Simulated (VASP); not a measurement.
# NaBH4 (P-42_1c) in VASP: relaxation of cell and atoms with r2SCAN

Aim: the relaxation of cell and atoms of NaBH4 with r2SCAN.

Everything below comes from runs of VASP 6.6.1. Logs are shortened: lines on timing, memory, paths and dates and some standing lists are left out, and cuts for length are marked.

**1. The crystal as given**

The structure is tetragonal, space group P-42_1c (No. 114). The conventional cell has a = 4.276 Å, b = 4.276 Å, c = 5.799 Å, α = 90.00°, β = 90.00°, γ = 90.00°. Around Na (site symmetry -4) lie 12 H at 2.42 to 2.55 Å. Around B (site symmetry -4) lie 4 H at 1.22 Å. H (site symmetry 1) is surrounded by 1 B at 1.22 Å.

The cell comes from a database or a generator and needn't be the stable form of this composition.

**2. Relaxation of cell and atoms, r2SCAN**

Input file INCAR:

```
SYSTEM = NaBH4
PREC = Accurate
ENCUT = 600
EDIFF = 1E-7
ISMEAR = 0
SIGMA = 0.02
LREAL = .False.
LASPH = .True.
NELM = 100
ALGO = Normal
ISIF = 3
LWAVE = .False.
LCHARG = .False.
METAGGA = R2SCAN
LMIXTAU = .True.
IBRION = 2
NSW = 80
EDIFFG = -0.004
```

Input file KPOINTS:

```
Automatic mesh
0
Gamma
  6 6 6
  0 0 0
```

Input file POSCAR:

```
NaBH4
1.0
    4.2763238900      0.0000000000      0.0000000000
    0.0000000000      4.2763238900      0.0000000000
    0.0000000000      0.0000000000      5.7988274300
Na B H
2 2 8
Direct
    0.5000000000      0.5000000000      0.5000000000
    0.0000000000      0.0000000000      0.0000000000
    0.5000000000      0.5000000000      0.0000000000
    0.0000000000      0.0000000000      0.5000000000
    0.9914190300      0.2332125400      0.3792786900
    0.0085809700      0.7667874600      0.3792786900
    0.2332125400      0.0085809700      0.6207213100
    0.4914190300      0.2667874600      0.1207213100
    0.2667874600      0.5085809700      0.8792786900
    0.7667874600      0.9914190300      0.6207213100
    0.7332125400      0.4914190300      0.8792786900
    0.5085809700      0.7332125400      0.1207213100
```

Potentials or basis: VASP PAW PBE potentials, release 64 (Na_pv, B, H).

The run is started by

```console
$ cat potpaw_PBE.64/Na_pv/POTCAR potpaw_PBE.64/B/POTCAR potpaw_PBE.64/H/POTCAR > POTCAR
$ mpirun -np 1 vasp_std > vasp.out
```

OUTCAR:

```text
SYSTEM = NaBH4
   PREC = Accurate
   ENCUT = 600
   EDIFF = 1E-7
   ISMEAR = 0
   LREAL = .False.
   LASPH = .True.
   NELM = 100
   ISIF = 3
   METAGGA = R2SCAN
   IBRION = 2
   NSW = 80
   EDIFFG = -0.004

 ion  position               nearest neighbor table
   1  0.500  0.500  0.500-
   2  0.000  0.000  0.000-
   3  0.500  0.500  0.000-   8 1.22   9 1.22  11 1.22  12 1.22
   4  0.000  0.000  0.500-   5 1.22   6 1.22   7 1.22  10 1.22
   5  0.991  0.233  0.379-   4 1.22
   6  0.009  0.767  0.379-   4 1.22
   7  0.233  0.009  0.621-   4 1.22
   8  0.491  0.267  0.121-   3 1.22
   9  0.267  0.509  0.879-   3 1.22
  10  0.767  0.991  0.621-   4 1.22
  11  0.733  0.491  0.879-   3 1.22
  12  0.509  0.733  0.121-   3 1.22

  LATTYP: Found a simple tetragonal cell.
 ALAT       =     4.2763238900
 C/A-ratio  =     1.3560309226

  Lattice vectors:

 A1 = (   4.2763238900,   0.0000000000,   0.0000000000)
 A2 = (   0.0000000000,   4.2763238900,   0.0000000000)
 A3 = (   0.0000000000,   0.0000000000,   5.7988274300)

Analysis of symmetry for initial positions (statically):
=====================================================================
 Subroutine PRICEL returns:
 Original cell was already a primitive cell.

 Routine SETGRP: Setting up the symmetry group for a
 simple tetragonal supercell.

 Subroutine GETGRP returns: Found  8 space group operations
 (whereof  4 operations were pure point group operations)
 out of a pool of 16 trial point group operations.

The static configuration has the point symmetry S_4 .
 The point group associated with its full space group is D_2d.

Analysis of symmetry for dynamics (positions and initial velocities):
=====================================================================
 Subroutine PRICEL returns:
 Original cell was already a primitive cell.

 Routine SETGRP: Setting up the symmetry group for a
 simple tetragonal supercell.

 Subroutine GETGRP returns: Found  8 space group operations
 (whereof  4 operations were pure point group operations)
 out of a pool of 16 trial point group operations.

The dynamic configuration has the point symmetry S_4 .
 The point group associated with its full space group is D_2d.

 Subroutine INISYM returns: Found  8 space group operations
 (whereof  4 operations are pure point group operations),
 and found     1 'primitive' translations

----------------------------------------------------------------------------------------

                                     Primitive cell

  volume of cell :     106.0428

  direct lattice vectors                    reciprocal lattice vectors
     4.276323890  0.000000000  0.000000000     0.233845711  0.000000000  0.000000000
     0.000000000  4.276323890  0.000000000     0.000000000  0.233845711  0.000000000
     0.000000000  0.000000000  5.798827430     0.000000000  0.000000000  0.172448657

  length of vectors
     4.276323890  4.276323890  5.798827430     0.233845711  0.233845711  0.172448657

  position of ions in fractional coordinates (direct lattice)
     0.500000000  0.500000000  0.500000000
     0.000000000  0.000000000  0.000000000
     0.500000000  0.500000000  0.000000000
     0.000000000  0.000000000  0.500000000
     0.991419030  0.233212540  0.379278690
     0.008580970  0.766787460  0.379278690
     0.233212540  0.008580970  0.620721310
     0.491419030  0.266787460  0.120721310
     0.266787460  0.508580970  0.879278690
     0.766787460  0.991419030  0.620721310
     0.733212540  0.491419030  0.879278690
     0.508580970  0.733212540  0.120721310

  ion indices of the primitive-cell ions
   primitive index   ion index
                 1           1
                 2           2
                 3           3
                 4           4
                 5           5
                 6           6
                 7           7
                 8           8
                 9           9
                10          10
                11          11
                12          12

----------------------------------------------------------------------------------------

 KPOINTS: Automatic mesh

Automatic generation of k-mesh.
 Grid dimensions read from file:
 generate k-points for:    6    6    6

 Generating k-lattice:

  Cartesian coordinates                     Fractional coordinates (reciprocal lattice)
     0.038974285  0.000000000  0.000000000     0.166666667  0.000000000  0.000000000
     0.000000000  0.038974285  0.000000000     0.000000000  0.166666667  0.000000000
     0.000000000  0.000000000  0.028741443     0.000000000  0.000000000  0.166666667

  Length of vectors
     0.038974285  0.038974285  0.028741443

  Shift w.r.t. Gamma in fractional coordinates (k-lattice)
     0.000000000  0.000000000  0.000000000

 Subroutine IBZKPT returns following result:
 ===========================================

 Found     40 irreducible k-points:

 Following reciprocal coordinates:
            Coordinates               Weight
  0.000000  0.000000  0.000000      1.000000
  0.166667  0.000000  0.000000      4.000000
  0.333333  0.000000  0.000000      4.000000
  0.500000  0.000000  0.000000      2.000000
  0.166667  0.166667  0.000000      4.000000
  0.333333  0.166667  0.000000      8.000000
[... 16 lines left out ...]
  0.333333  0.000000  0.333333      8.000000
  0.500000  0.000000  0.333333      4.000000
 [... further k-points ...]
   k-points           NKPTS =     40   k-points in BZ     NKDIM =     40   number of bands    NBANDS=     21
   number of dos      NEDOS =    301   number of ions     NIONS =     12
   total plane-waves  NPLWV =  62208
   dimension x,y,z NGX =    36 NGY =   36 NGZ =   48
   dimension x,y,z NGXF=    72 NGYF=   72 NGZF=   96
   ions per type =               2   2   8
   NGX,Y,Z   is equivalent  to a cutoff of  14.00, 14.00, 13.76 a.u.
   NGXF,Y,Z  is equivalent  to a cutoff of  27.99, 27.99, 27.52 a.u.
 SYSTEM =  NaBH4
   PREC   = accura    normal or accurate (medium, high low for compatibility)
   ISTART =      0    job   : 0-new  1-cont  2-samecut
   ICHARG =      2    charge: 1-file 2-atom 10-const
   ISPIN  =      1    spin polarized calculation?
   LNONCOLLINEAR =      F non collinear calculations
   LSORBIT =      F    spin-orbit coupling
   LASPH  =      T    aspherical Exc in radial PAW
   ENCUT  =  600.0 eV  44.10 Ry    6.64 a.u.   8.54  8.54 11.58*2*pi/ulx,y,z
   NELM   =    100;   NELMIN=  2; NELMDL= -5     # of ELM steps
   EDIFF  = 0.1E-06   stopping-criterion for ELM
   LREAL  =      F    real-space projection
   EDIFFG = -.4E-02   stopping-criterion for IOM
   NSW    =     80    number of steps for IOM
   IBRION =      2    ionic relax: 0-MD 1-quasi-New 2-CG
   NFREE  =      1    steps in history (QN), initial steepest desc. (CG)
   ISIF   =      3    stress and relaxation
   ISYM   =      2    0-nonsym 1-usesym 2-fastsym
   POTIM  = 0.5000    time-step for ionic-motion
   TEBEG  =    0.0;   TEEND  =   0.0 temperature during run
   PSTRESS=    0.0 pullay stress
   NELECT =      28.0000    total number of electrons
   NUPDOWN=      -1.0000    fix difference up-down
   EMIN   =  10.00;   EMAX   =-10.00  energy-range for DOS
   EFERMI =   0.00;   METHOD = LEGACY
   ISMEAR =     0;   SIGMA  =   0.02  broadening in eV -4-tet -1-fermi 0-gaus
   EFERMI_NEDOS =   21; number of points for ismear=-14 and -15
   IALGO  =     38    algorithm
   IMIX   =      4    mixing-type and parameters
     AMIX     =   0.40;   BMIX     =  1.00
     AMIX_MAG =   1.60;   BMIX_MAG =  1.00
  volume/ion in A,a.u.               =       8.84        59.63
  Fermi-wavevector in a.u.,A,eV,Ry     =   1.050269  1.984720 15.008099  1.103064
  Thomas-Fermi vector in A             =   2.185265
   LORBIT       =      0    0 simple, 1 ext, 2 COOP (PROOUT), +10 PAW based schemes
   METAGGA = R2SCAN    functional components
   LHFCALC =     F    Hartree Fock is set to
   AEXX    =    0.0000 exact exchange contribution
   IVDW    =     0    specifies the selected vdW correction
   LEPSILON=     F    determine dielectric tensor
   LRPA    =     F    only Hartree local field effects (RPA)
 conjugate gradient relaxation of ions
 non-spin polarized calculation
 Gauss-broadening in eV      SIGMA  =   0.02
  energy-cutoff  :      600.00
  volume of cell :      106.04
 maximum number of plane-waves:      3567
 NGX is ok and might be reduce to    36
   NGX = 17   NGY = 17   NGZ = 23

--------------------------------------- Ionic step        1  -------------------------------------------

 number of electron      27.9999998 magnetization

 Free energy of the ion-electron system (eV)
  ---------------------------------------------------
  ext. energy  EPLUGINS =         0.00000000
  ---------------------------------------------------
  free energy    TOTEN  =       -54.07987170 eV

  energy without entropy =      -54.07987170  energy(sigma->0) =      -54.07987170

------------------------ aborting loop because EDIFF is reached ----------------------------------------

  FORCE on cell =-STRESS in cart. coord.  units (eV):
  Direction    XX          YY          ZZ          XY          YZ          ZX
  --------------------------------------------------------------------------------------
  -------------------------------------------------------------------------------------
  Total        0.0224986      0.0224986     -0.0219428      0.0000000      0.0000000      0.0000000
  in kB        0.3399269      0.3399269     -0.3315288      0.0000000      0.0000000      0.0000000
  external PRESSURE =       0.1161083 kB  Pullay stress =       0.0000000 kB
[... 119 lines left out ...]
  FREE ENERGIE OF THE ION-ELECTRON SYSTEM (eV)
  ---------------------------------------------------
  free  energy   TOTEN  =       -54.0799004578 eV

  energy  without entropy=      -54.0799004578  energy(sigma->0) =      -54.07990046

[... ionic steps 4 to 19 ...]

--------------------------------------- Ionic step       20  -------------------------------------------

 number of electron      27.9999992 magnetization

------------------------ aborting loop because EDIFF is reached ----------------------------------------
[... 87 lines left out ...]
--------------------------------------- Ionic step       22  -------------------------------------------

 number of electron      27.9999993 magnetization

 Free energy of the ion-electron system (eV)
  ---------------------------------------------------
  ext. energy  EPLUGINS =         0.00000000
  ---------------------------------------------------
  free energy    TOTEN  =       -54.08057581 eV

  energy without entropy =      -54.08057581  energy(sigma->0) =      -54.08057581

 E-fermi :  -2.6463     XC(G=0):  -8.5346

 val. band max:       -2.7519768483   @ k =   0.0000   0.0000   0.0000
 cond. band min:       4.0762788135   @ k =   0.0000   0.0000   0.1667
 fundamental gap:      6.8282556618
 Fermi energy:        -2.6463349531

 k-point     1 :       0.0000    0.0000    0.0000
  band No.  band energies     occupation
      1     -24.5971      2.00000
      2     -24.5971      2.00000
      3     -24.5938      2.00000
      4     -24.5920      2.00000
      5     -24.5920      2.00000
      6     -24.5821      2.00000
[... 565 lines left out ...]
     20       7.5495      0.00000
     21       8.6092      0.00000

 [... further k-points ...]
[... 5 lines left out ...]
  --------------------------------------------------------------------------------------
  -------------------------------------------------------------------------------------
  Total        0.0013365      0.0013365     -0.0219156      0.0000000      0.0000000      0.0000000
  in kB        0.0201811      0.0201811     -0.3309279      0.0000000      0.0000000      0.0000000
  external PRESSURE =      -0.0968552 kB  Pullay stress =       0.0000000 kB
[... 27 lines left out ...]
  FREE ENERGIE OF THE ION-ELECTRON SYSTEM (eV)
  ---------------------------------------------------
  free  energy   TOTEN  =       -54.0805758077 eV

  energy  without entropy=      -54.0805758077  energy(sigma->0) =      -54.08057581

 reached required accuracy - stopping structural energy minimisation
```

It took 36 min on 1 thread of Intel Xeon Platinum 8559C (Emerald Rapids), shared host; peak memory 0.32 GiB.

Results:

```yaml
Free_energy: -54.0806 eV
Relaxed_volume: 8.84 Å³/atom
Relaxed_cell: a = 4.279 Å, b = 4.279 Å, c = 5.795 Å, α = 90.00°, β = 90.00°, γ = 90.00°
Space_group_after_relaxing_to_0.05_Å: P4_2/nmc (No. 137)
Energy_gained_by_relaxing: 0.1 meV/atom
Ionic_steps: 22
Pressure_after_relaxing: 0.0 GPa
Largest_force_after_relaxing: 0.003 eV/Å
Band_gap_on_the_k_mesh: 6.83 eV, indirect (least direct gap 6.86 eV)
```

Forces in eV/Å, atoms in the order of the input:
```
Na   0.000  0.000  0.000
Na   0.000  0.000  0.000
B    0.000  0.000  0.000
B    0.000  0.000  0.000
H    0.001  0.002  0.002
H   -0.001 -0.002  0.002
H    0.002 -0.001 -0.002
H    0.001 -0.002 -0.002
H   -0.002 -0.001  0.002
H   -0.002  0.001 -0.002
H    0.002  0.001  0.002
H   -0.001  0.002 -0.002
```

The path:
```tsv
step	energy change (eV)	largest force (eV/Å)	pressure (GPa)	volume (Å³)
1	0.0000	0.0061	0.01	106.04
2	0.0000	0.0051	0.00	106.05
3	0.0000	0.0095	-0.04	106.07
4	0.0000	0.0093	-0.04	106.07
5	-0.0001	0.0086	-0.03	106.06
6	-0.0001	0.0079	-0.02	106.05
7	-0.0001	0.0095	0.01	106.02
8	-0.0002	0.0082	0.01	106.02
9	-0.0003	0.0061	0.03	106.01
10	-0.0004	0.0127	0.06	105.98
11	-0.0004	0.0093	0.03	106.01
12	-0.0004	0.0109	-0.01	106.04
13	-0.0004	0.0096	-0.01	106.05
14	-0.0005	0.0063	-0.02	106.07
15	-0.0006	0.0054	-0.02	106.12
16	-0.0006	0.0069	0.02	106.09
17	-0.0006	0.0121	0.05	106.08
18	-0.0006	0.0107	0.04	106.08
19	-0.0007	0.0071	0.02	106.09
20	-0.0006	0.0087	-0.03	106.12
21	-0.0007	0.0059	0.00	106.10
22	-0.0007	0.0034	-0.01	106.10
```

Final structure:
```
Na B H
1.0
     4.27894    0.00000    0.00000
     0.00000    4.27894    0.00000
     0.00000    0.00000    5.79507
Na B H
2 2 8
Direct
  0.50000 0.50000 0.50000
  0.00000 0.00000 0.00000
  0.50000 0.50000 0.00000
  0.00000 0.00000 0.50000
  0.99829 0.23325 0.37918
  0.00171 0.76675 0.37918
  0.23325 0.00171 0.62082
  0.49829 0.26675 0.12082
  0.26675 0.50171 0.87918
  0.76675 0.99829 0.62082
  0.73325 0.49829 0.87918
  0.50171 0.73325 0.12082
```

Caveat: the PAW data sets were made with another functional, which shifts forces and pressure a little.
